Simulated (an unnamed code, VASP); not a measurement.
# SiNi in two plane-wave programs, part 3 of 3

Aim: how closely do two programs agree when they are given the same cell, functional and k mesh?

VASP 6.6.1 and the unnamed code.

So far. Step 3 (VASP: single point, PBEsol): The run ends at a pressure of 0.58 GPa, with forces up to 0.071 eV/Å. Step 6 (unnamed code: single point, PBEsol): The run ends at a pressure of 2.80 GPa, with forces up to 0.0080 eV/Å.

### 8. VASP: relaxation, r2SCAN

Level of this step: r2SCAN, spin-polarised from an antiferromagnetic start; plane waves and PAW (Ni, Si) (VASP).

This run makes the geometry at which the two programs are then compared.

Contents of INCAR:

```
SYSTEM = SiNi
PREC = Accurate
ENCUT = 450
EDIFF = 1E-06
NELM = 100
ISMEAR = 0
SIGMA = 0.05
LREAL = .FALSE.
ALGO = Normal
METAGGA = R2SCAN
LASPH = .TRUE.
NBANDS = 22
ISPIN = 2
MAGMOM = 1 -1 0 0
LMAXMIX = 4
LORBIT = 11
LWAVE = .FALSE.
LCHARG = .FALSE.
KPAR = 8
IBRION = 2
NSW = 30
ISIF = 4
EDIFFG = -0.01
```

Contents of POSCAR:

```
SiNi
1.0
    2.9311754582      0.0000000000      0.0000000000
    0.0000000000      3.2696596616      0.0000000000
    0.0000000000      0.0000000000      4.6490506448
Ni Si
2 2
Direct
    0.5000000000      0.5000000000      0.3428806888
    0.0000000000      0.0000000000      0.6571193112
    0.5000000000      0.5000000000      0.8429436319
    0.0000000000      0.0000000000      0.1570563681
```

Contents of KPOINTS:

```
Automatic mesh
0
Gamma
12 10 8
0 0 0
```

The projector-augmented-wave data sets are Ni and Si (PBE family, release 64).

Command:

```console
$ mpirun -np 8 vasp_std
```

Numbers of over 12 decimals in the logs are rounded to 6 here.

The program printed:

```text
[banner, memory and clock lines left out]
running    8 mpi-ranks, on    1 nodes
[...]
[... a notice as in an earlier step ...]

 [... a notice as in an earlier step ...]

 LDA part: xc-table for (None), standard interpolation
 POSCAR, INCAR and KPOINTS ok, starting setup
[...]
entering main loop
       N       E                     dE             d eps       ncg     rms          rms(c)
DAV:   1     0.116437285088E+03    0.11644E+03   -0.11703E+04 18488   0.141E+03
DAV:   2    -0.416707523633E+02   -0.15811E+03   -0.14927E+03 18870   0.281E+02
DAV:   3    -0.491705957042E+02   -0.74998E+01   -0.73475E+01 22154   0.742E+01
DAV:   4    -0.493217865535E+02   -0.15119E+00   -0.15103E+00 21080   0.961E+00
[...]
DAV:  15    -0.430999366445E+02   -0.29103E-05   -0.32661E-06 19630   0.130E-02    0.425E-03
DAV:  16    -0.430999376686E+02   -0.10241E-05   -0.11526E-06 16854   0.120E-02    0.280E-03
DAV:  17    -0.430999379518E+02   -0.28318E-06   -0.23046E-07 10650   0.461E-03
   1 F= -.43099938E+02 E0= -.43099415E+02  d E =-.430999E+02  mag=    -0.0000
[... from here on, the cycles between the ionic steps are left out ...]
   2 F= -.43100411E+02 E0= -.43099878E+02  d E =-.473364E-03  mag=    -0.0000
   3 F= -.43100412E+02 E0= -.43099879E+02  d E =-.474063E-03  mag=     0.0000
   4 F= -.43100412E+02 E0= -.43099878E+02  d E =-.473574E-03  mag=     0.0000
   5 F= -.43100451E+02 E0= -.43099910E+02  d E =-.394205E-04  mag=    -0.0000
 trial-energy change:   -0.000039  1 .order   -0.000040   -0.000054   -0.000026
 step:   1.9560(harm=  1.9560)  dis= 0.00086  next Energy=   -43.100464 (dE=-0.523E-04)
 reached required accuracy - stopping structural energy minimisation
```

Parts of OUTCAR (step 8):

```text
  Total        0.7974431      0.8393296      0.7916268      0.0000000      0.0000000      0.0000000
  in kB       28.6748831     30.1810588     28.4657357      0.0000000      0.0000000      0.0000000
  external PRESSURE =      29.1072259 kB  Pullay stress =       0.0000000 kB

 POSITION                                       TOTAL-FORCE (eV/Angst)
 -----------------------------------------------------------------------------------
      1.46230      1.63518      1.60001         0.000000      0.000000      0.001117
      0.00000      0.00000      3.05849         0.000000      0.000000     -0.001117
      1.46230      1.63518      3.92901         0.000000      0.000000     -0.000943
      0.00000      0.00000      0.72949         0.000000      0.000000      0.000943
 -----------------------------------------------------------------------------------
    total drift:                               -0.000000      0.000000     -0.000000

  FREE ENERGIE OF THE ION-ELECTRON SYSTEM (eV)
  ---------------------------------------------------
  free  energy   TOTEN  =       -43.1004509465 eV

  energy  without entropy=      -43.0993696197  energy(sigma->0) =      -43.09991028

 magnetization (x)
# of ion       s       p       d       tot
------------------------------------------
    1       -0.000  -0.000  -0.000  -0.000
    2        0.000   0.000   0.000   0.000
    3        0.000   0.000   0.000   0.000
    4       -0.000  -0.000   0.000  -0.000
--------------------------------------------------
tot          0.000   0.000   0.000   0.000

[... 2 parts as in an earlier step ...]

[... 2 further parts left out ...]
[key lines of the parts left out:]
E-fermi :  11.8348
```

### 9. The unnamed code: single point, r2SCAN

The same cell, functional, mesh and smearing now go to the unnamed code, which takes its cutoff from its data sets.

The structure compared here is the end of the VASP relaxation.

Contents of input.yaml:

```yaml
crystal:
  lattice:
    - [2.92460407, 0.0, 0.0]
    - [0.0, 3.27035969, 0.0]
    - [0.0, 0.0, 4.65849937]
  atoms:
    - { symbol: Ni, position: [0.5, 0.5, 0.3434612], spin: 1.0 }
    - { symbol: Ni, position: [0.0, 0.0, 0.6565388], spin: -1.0 }
    - { symbol: Si, position: [0.5, 0.5, 0.84340596] }
    - { symbol: Si, position: [0.0, 0.0, 0.15659404] }
hamiltonian:
  xc: r2scan
  pseudopotentials: { kind: paw }
magnetization:
  spin_polarized: true
kpoints:
  mp_grid: { grid: [12, 10, 8] }
scf:
  occupations: { method: gaussian, width: 0.05 }
  n_extra_bands: 8
output:
  forces: true
  stress: true
  eigenvalues: true
```

Command:

```console
$ dft run input.yaml --threads 2 --pin off --max-ram 4608MiB --backend cpu --events-out ev --progress --plain --runs-dir out
```

The program printed:

```text
[...]
Crystal: 4 atoms, lattice volume = 44.556 Å³
Basis set: ecut = 500 eV, 1121 PW (Γ), exchange–correlation on 96×96×144 points (64 copies of the dense FFT grid, shifted against one another)
Bands: 30, of which v1, the nominal top of the filled ones, is band 22 counted from 1 (21 counted from 0)
Symmetry: 4 space group operations
[...]
k-point 1 ↑: bands = [... 18 lower, 13.9811, 14.4354, 14.6963, 15.2946, 18.1094, 19.4986, 21.4323, 22.4987, ... 4 higher]
  k-point 2 ↑: bands = [... 18 lower, 13.8541, 14.4171, 15.7651, 15.9644, 18.6026, 19.3836, 20.2747, 22.3922, ... 4 higher]
  k-point 209 ↓: bands = [... 18 lower, 14.2027, 14.2027, 14.9048, 14.9048, 16.0812, 16.0812, 17.7362, 17.7362, ... 4 higher]
[key lines of the parts left out:]
SCF converged after 19 iterations
Magnetization: 0.0000 μB (22.0000 up, 22.0000 down)
Free energy (F): -12970.368205 eV
Fermi energy:    16.491385 eV
P = ⅓ Tr σ = 2.8750 GPa (28.750 kbar)
```

Run time: 9.2 min. Hardware: 2 threads of Arm Neoverse N1, shared host; peak memory 1 GiB; 17 min of CPU time.

The run ends at a pressure of 2.88 GPa, with forces up to 0.0071 eV/Å.

### 10. Differences

What differs besides the data sets and the points named for the pairs above, as far as they apply: VASP keeps PBE cores, the unnamed code makes them for the functional; the cutoff is 500 eV in the unnamed code and 450 eV in VASP. Total energies have different zeros and are not compared.

Compared:

```tsv
quantity	unnamed code	VASP	difference
pressure (GPa)	2.88	2.91	-0.04
```

At this near-relaxed geometry the largest component of a force difference is 8 meV/Å. The unnamed code's pressure holds a Pulay correction of 0.11 GPa; VASP's holds none.

### 11. Outcome

```
r.m.s. force difference (single point, PBEsol)                        : 4.7 meV/Å
difference in pressure (single point, PBEsol, volume scaled by 0.985) : -0.16 GPa
difference in pressure (single point, r2SCAN, volume scaled by 0.985) : -0.036 GPa
```

The r.m.s. force difference is 4.7 meV/Å (single point, PBEsol), within the 12 meV/Å picked in this series as the mark of a large difference. 5 further runs on this material are not shown. How closely two codes agree says nothing of how well the functional describes the real material.

[Lines on the potential files, build, host, timing and source positions are cut from VASP's logs without a mark.]

[Logs are printed without paths, hosts, clocks, repeated set-up lines and the standing remarks that a program may print on its own settings, such as how far it seeks lower states.]

[Hosts, paths, dates, database ids (printed as entryN), source tags and the programs' standing remarks are cut or masked in the printed files.]
